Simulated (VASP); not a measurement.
# RhPb (P6/mmm) in VASP: single point with r2SCAN

Aim: the single point of RhPb with r2SCAN.

All numbers are computed with VASP 6.6.1; they aren't measurements. Logs are shortened: lines on timing, memory, paths and dates and some standing lists are left out, and cuts for length are marked.

### 1 Starting point

The structure is hexagonal, space group P6/mmm (No. 191). The conventional cell has a = 5.678 Å, b = 5.678 Å, c = 4.428 Å, α = 90.00°, β = 90.00°, γ = 120.00°. Rh (site symmetry mmm) has 6 Pb at 2.75 to 2.84 Å and 4 Rh at 2.84 Å as nearest neighbours. Pb (site symmetry -6m2) is surrounded by 6 Rh at 2.75 Å. Pb (site symmetry 6/mmm) is surrounded by 6 Rh at 2.84 Å.

### 2 Single point, r2SCAN

POSCAR reads:

```
RhPb
1.0
    5.6780000000      0.0000000000      0.0000000000
   -2.8390000000      4.9172922427      0.0000000000
    0.0000000000      0.0000000000      4.4280000000
Rh Pb
3 3
Direct
    0.5000000000      0.0000000000      0.0000000000
    0.5000000000      0.5000000000      0.0000000000
    0.0000000000      0.5000000000      0.0000000000
    0.3333333333      0.6666666667      0.5000000000
    0.6666666667      0.3333333333      0.5000000000
    0.0000000000      0.0000000000      0.0000000000
```

INCAR.step1 reads:

```
  PREC = Accurate
  ENCUT = 520
  ISMEAR = 0
  SIGMA = 0.1
  LREAL = False
  LASPH = True
  NELM = 100
  NBANDS = 52
  GGA = PE
  ALGO = Normal
  EDIFF = 1E-4
  LWAVE = True
  LCHARG = False
```

INCAR.step2 reads:

```
  PREC = Accurate
  ENCUT = 520
  EDIFF = 1E-7
  ISMEAR = 0
  SIGMA = 0.1
  LREAL = False
  LASPH = True
  NELM = 100
  ALGO = Normal
  ISIF = 2
  LWAVE = False
  LCHARG = False
  METAGGA = R2SCAN
  LMIXTAU = True
  NBANDS = 52
  ISTART = 1
```

KPOINTS reads:

```
regular mesh
0
Gamma
  6 6 4
```

Potentials or basis: VASP PAW PBE potentials, release 64 (Rh_pv, Pb_d).

Launch:

```bash
cat potpaw_PBE.64/Rh_pv/POTCAR potpaw_PBE.64/Pb_d/POTCAR > POTCAR
cp INCAR.step1 INCAR
mpirun -np 1 vasp_std > vasp.out
cp INCAR.step2 INCAR
mpirun -np 1 vasp_std > vasp.out
```

OUTCAR:

```text
PREC = Accurate
   ENCUT = 520
   EDIFF = 1E-7
   ISMEAR = 0
   LREAL = False
   LASPH = True
   NELM = 100
   ISIF = 2
   METAGGA = R2SCAN
   ISTART = 1

 ion  position               nearest neighbor table
   1  0.500  0.000  0.000-   4 2.75   5 2.75   4 2.75   5 2.75   6 2.84   6 2.84   2 2.84   2 2.84
                             3 2.84   3 2.84
   2  0.500  0.500  0.000-   4 2.75   5 2.75   4 2.75   5 2.75   3 2.84   3 2.84   6 2.84   1 2.84
                             1 2.84   6 2.84
   3  0.000  0.500  0.000-   4 2.75   5 2.75   4 2.75   5 2.75   2 2.84   2 2.84   6 2.84   6 2.84
                             1 2.84   1 2.84
   4  0.333  0.667  0.500-   3 2.75   3 2.75   1 2.75   1 2.75   2 2.75   2 2.75   5 3.28   5 3.28
                             5 3.28   6 3.96   6 3.96   6 3.96   6 3.96   6 3.96   6 3.96
   5  0.667  0.333  0.500-   3 2.75   3 2.75   1 2.75   1 2.75   2 2.75   2 2.75   4 3.28   4 3.28
                             4 3.28   6 3.96   6 3.96   6 3.96   6 3.96   6 3.96   6 3.96
   6  0.000  0.000  0.000-   1 2.84   1 2.84   3 2.84   3 2.84   2 2.84   2 2.84   5 3.96   4 3.96
                             5 3.96   4 3.96   5 3.96   4 3.96   4 3.96   5 3.96   4 3.96   4 3.96

  LATTYP: Found a hexagonal cell.
 ALAT       =     5.6780000000
 C/A-ratio  =     0.7798520606

  Lattice vectors:

 A1 = (   5.6780000000,   0.0000000000,   0.0000000000)
 A2 = (  -2.8390000000,   4.9172922427,   0.0000000000)
 A3 = (   0.0000000000,   0.0000000000,   4.4280000000)

Analysis of symmetry for initial positions (statically):
=====================================================================
 Subroutine PRICEL returns:
 Original cell was already a primitive cell.

 Routine SETGRP: Setting up the symmetry group for a
 hexagonal supercell.

 Subroutine GETGRP returns: Found 24 space group operations
 (whereof 24 operations were pure point group operations)
 out of a pool of 24 trial point group operations.

The static configuration has the point symmetry D_6h.

Analysis of symmetry for dynamics (positions and initial velocities):
=====================================================================
 Subroutine PRICEL returns:
 Original cell was already a primitive cell.

 Routine SETGRP: Setting up the symmetry group for a
 hexagonal supercell.

 Subroutine GETGRP returns: Found 24 space group operations
 (whereof 24 operations were pure point group operations)
 out of a pool of 24 trial point group operations.

The dynamic configuration has the point symmetry D_6h.

 Subroutine INISYM returns: Found 24 space group operations
 (whereof 24 operations are pure point group operations),
 and found     1 'primitive' translations

----------------------------------------------------------------------------------------

                                     Primitive cell

  volume of cell :     123.6315

  direct lattice vectors                    reciprocal lattice vectors
     5.678000000  0.000000000  0.000000000     0.176118352  0.101681978  0.000000000
    -2.839000000  4.917292243  0.000000000     0.000000000  0.203363955  0.000000000
     0.000000000  0.000000000  4.428000000     0.000000000  0.000000000  0.225835592

  length of vectors
     5.678000000  5.678000000  4.428000000     0.203363955  0.203363955  0.225835592

  position of ions in fractional coordinates (direct lattice)
     0.500000000  0.000000000  0.000000000
     0.500000000  0.500000000  0.000000000
     0.000000000  0.500000000  0.000000000
     0.333333333  0.666666667  0.500000000
     0.666666667  0.333333333  0.500000000
     0.000000000  0.000000000  0.000000000

  ion indices of the primitive-cell ions
   primitive index   ion index
                 1           1
                 2           2
                 3           3
                 4           4
                 5           5
                 6           6

----------------------------------------------------------------------------------------

 KPOINTS: regular mesh

Automatic generation of k-mesh.
 Grid dimensions read from file:
 generate k-points for:    6    6    4

 Generating k-lattice:

  Cartesian coordinates                     Fractional coordinates (reciprocal lattice)
     0.029353059  0.016946996  0.000000000     0.166666667  0.000000000  0.000000000
     0.000000000  0.033893993  0.000000000     0.000000000  0.166666667  0.000000000
     0.000000000  0.000000000  0.056458898     0.000000000  0.000000000  0.250000000

  Length of vectors
     0.033893993  0.033893993  0.056458898

  Shift w.r.t. Gamma in fractional coordinates (k-lattice)
     0.000000000  0.000000000  0.000000000

 Subroutine IBZKPT returns following result:
 ===========================================

 Found     21 irreducible k-points:

 Following reciprocal coordinates:
            Coordinates               Weight
  0.000000  0.000000  0.000000      1.000000
  0.166667  0.000000  0.000000      6.000000
  0.333333 -0.000000  0.000000      6.000000
  0.500000  0.000000  0.000000      3.000000
  0.166667  0.166667  0.000000      6.000000
  0.333333  0.166667  0.000000     12.000000
[... 13 lines left out ...]
  0.333333  0.166667  0.500000     12.000000
  0.333333  0.333333  0.500000      2.000000
   k-points           NKPTS =     21   k-points in BZ     NKDIM =     21   number of bands    NBANDS=     52
   number of dos      NEDOS =    301   number of ions     NIONS =      6
   total plane-waves  NPLWV =  63504
   dimension x,y,z NGX =    42 NGY =   42 NGZ =   36
   dimension x,y,z NGXF=    84 NGYF=   84 NGZF=   72
   ions per type =               3   3
   NGX,Y,Z   is equivalent  to a cutoff of  12.30, 12.30, 13.52 a.u.
   NGXF,Y,Z  is equivalent  to a cutoff of  24.59, 24.59, 27.03 a.u.
 SYSTEM =  unknown system
   PREC   = accura    normal or accurate (medium, high low for compatibility)
   ISTART =      1    job   : 0-new  1-cont  2-samecut
   ICHARG =      0    charge: 1-file 2-atom 10-const
   ISPIN  =      1    spin polarized calculation?
   LNONCOLLINEAR =      F non collinear calculations
   LSORBIT =      F    spin-orbit coupling
   LASPH  =      T    aspherical Exc in radial PAW
   ENCUT  =  520.0 eV  38.22 Ry    6.18 a.u.  10.56 10.56  8.23*2*pi/ulx,y,z
   NELM   =    100;   NELMIN=  2; NELMDL=  0     # of ELM steps
   EDIFF  = 0.1E-06   stopping-criterion for ELM
   LREAL  =      F    real-space projection
   EDIFFG = 0.1E-05   stopping-criterion for IOM
   NSW    =      0    number of steps for IOM
   IBRION =     -1    ionic relax: 0-MD 1-quasi-New 2-CG
   NFREE  =      0    steps in history (QN), initial steepest desc. (CG)
   ISIF   =      2    stress and relaxation
   ISYM   =      2    0-nonsym 1-usesym 2-fastsym
   POTIM  = 0.5000    time-step for ionic-motion
   TEBEG  =    0.0;   TEEND  =   0.0 temperature during run
   PSTRESS=    0.0 pullay stress
   NELECT =      87.0000    total number of electrons
   NUPDOWN=      -1.0000    fix difference up-down
   EMIN   =  10.00;   EMAX   =-10.00  energy-range for DOS
   EFERMI =   0.00;   METHOD = LEGACY
   ISMEAR =     0;   SIGMA  =   0.10  broadening in eV -4-tet -1-fermi 0-gaus
   EFERMI_NEDOS =   21; number of points for ismear=-14 and -15
   IALGO  =     38    algorithm
   IMIX   =      4    mixing-type and parameters
     AMIX     =   0.40;   BMIX     =  1.00
     AMIX_MAG =   1.60;   BMIX_MAG =  1.00
  volume/ion in A,a.u.               =      20.61       139.05
  Fermi-wavevector in a.u.,A,eV,Ry     =   1.456146  2.751717 28.849263  2.120361
  Thomas-Fermi vector in A             =   2.573098
   LORBIT       =      0    0 simple, 1 ext, 2 COOP (PROOUT), +10 PAW based schemes
   METAGGA = R2SCAN    functional components
   LHFCALC =     F    Hartree Fock is set to
   AEXX    =    0.0000 exact exchange contribution
   IVDW    =     0    specifies the selected vdW correction
   LEPSILON=     F    determine dielectric tensor
   LRPA    =     F    only Hartree local field effects (RPA)
 non-spin polarized calculation
 Gauss-broadening in eV      SIGMA  =   0.10
  energy-cutoff  :      520.00
  volume of cell :      123.63
 maximum number of plane-waves:      3358
   NGX = 21   NGY = 21   NGZ = 17

 number of electron      86.9999983 magnetization

 Free energy of the ion-electron system (eV)
  ---------------------------------------------------
  ext. energy  EPLUGINS =         0.00000000
  ---------------------------------------------------
  free energy    TOTEN  =      -242.09496565 eV

  energy without entropy =     -242.08093191  energy(sigma->0) =     -242.08794878

 E-fermi :   9.4005     XC(G=0): -12.5722

 val. band max:        9.3455971582   @ k =   0.5000   0.0000   0.2500
 cond. band min:       9.4052308905   @ k =   0.3333   0.3333   0.2500
 fundamental gap:      0.0596337323
 Fermi energy:         9.4005488365

 k-point     1 :       0.0000    0.0000    0.0000
  band No.  band energies     occupation
      1     -38.3915      2.00000
      2     -38.2277      2.00000
      3     -38.2025      2.00000
      4     -38.2025      2.00000
      5     -38.1903      2.00000
      6     -38.1903      2.00000
[... 44 lines left out ...]
     51      13.9551      0.00000
     52      14.9534      0.00000

 k-point     2 :       0.1667    0.0000    0.0000
  band No.  band energies     occupation
      1     -38.3748      2.00000
      2     -38.2255      2.00000
      3     -38.2023      2.00000
      4     -38.1925      2.00000
      5     -38.1910      2.00000
      6     -38.1903      2.00000
[... 44 lines left out ...]
     51      14.0646      0.00000
     52      14.8481      0.00000
[... 988 lines left out ...]
     51      15.5044      0.00000
     52      15.9573      0.00000

 k-point    21 :       0.3333    0.3333    0.5000
  band No.  band energies     occupation
      1     -38.2558      2.00000
      2     -38.2558      2.00000
      3     -38.2109      2.00000
      4     -38.2109      2.00000
      5     -38.1900      2.00000
      6     -38.1350      2.00000
[... 44 lines left out ...]
     51      13.7331      0.00000
     52      16.3489      0.00000

------------------------ aborting loop because EDIFF is reached ----------------------------------------

  FORCE on cell =-STRESS in cart. coord.  units (eV):
  Direction    XX          YY          ZZ          XY          YZ          ZX
  --------------------------------------------------------------------------------------
  -------------------------------------------------------------------------------------
  Total        2.2122365      2.2122365      1.9859853      0.0000000      0.0000000      0.0000000
  in kB       28.6690378     28.6690378     25.7369809      0.0000000      0.0000000      0.0000000
  external PRESSURE =      27.6916855 kB  Pullay stress =       0.0000000 kB

 VOLUME and BASIS-vectors are now :
 -----------------------------------------------------------------------------
  energy-cutoff  :      520.00
  volume of cell :      123.63
      direct lattice vectors                 reciprocal lattice vectors
     5.678000000  0.000000000  0.000000000     0.176118352  0.101681978  0.000000000
    -2.839000000  4.917292243  0.000000000     0.000000000  0.203363955  0.000000000
     0.000000000  0.000000000  4.428000000     0.000000000  0.000000000  0.225835592

 POSITION                                       TOTAL-FORCE (eV/Angst)
 -----------------------------------------------------------------------------------
      2.83900      0.00000      0.00000         0.000000      0.000000     -0.000000
      1.41950      2.45865      0.00000         0.000000      0.000000     -0.000000
     -1.41950      2.45865      0.00000         0.000000      0.000000     -0.000000
     -0.00000      3.27819      2.21400        -0.000000     -0.000000     -0.000000
      2.83900      1.63910      2.21400         0.000000      0.000000      0.000000
      0.00000      0.00000      0.00000         0.000000      0.000000     -0.000000
 -----------------------------------------------------------------------------------
    total drift:                                0.000000     -0.000000     -0.000000

  FREE ENERGIE OF THE ION-ELECTRON SYSTEM (eV)
  ---------------------------------------------------
  free  energy   TOTEN  =      -242.0949656458 eV

  energy  without entropy=     -242.0809319083  energy(sigma->0) =     -242.08794878
```

Wall time 5.7 min (1 thread of Intel Xeon Platinum 8488C (Sapphire Rapids), shared host); peak memory 0.31 GiB.

Results:

- Free energy: -242.0950 eV
- Pressure: 2.8 GPa
- Band gap on the k mesh: none (metal or under the smearing width)

Caveat: the PAW data sets were made with another functional, which shifts forces and pressure a little.
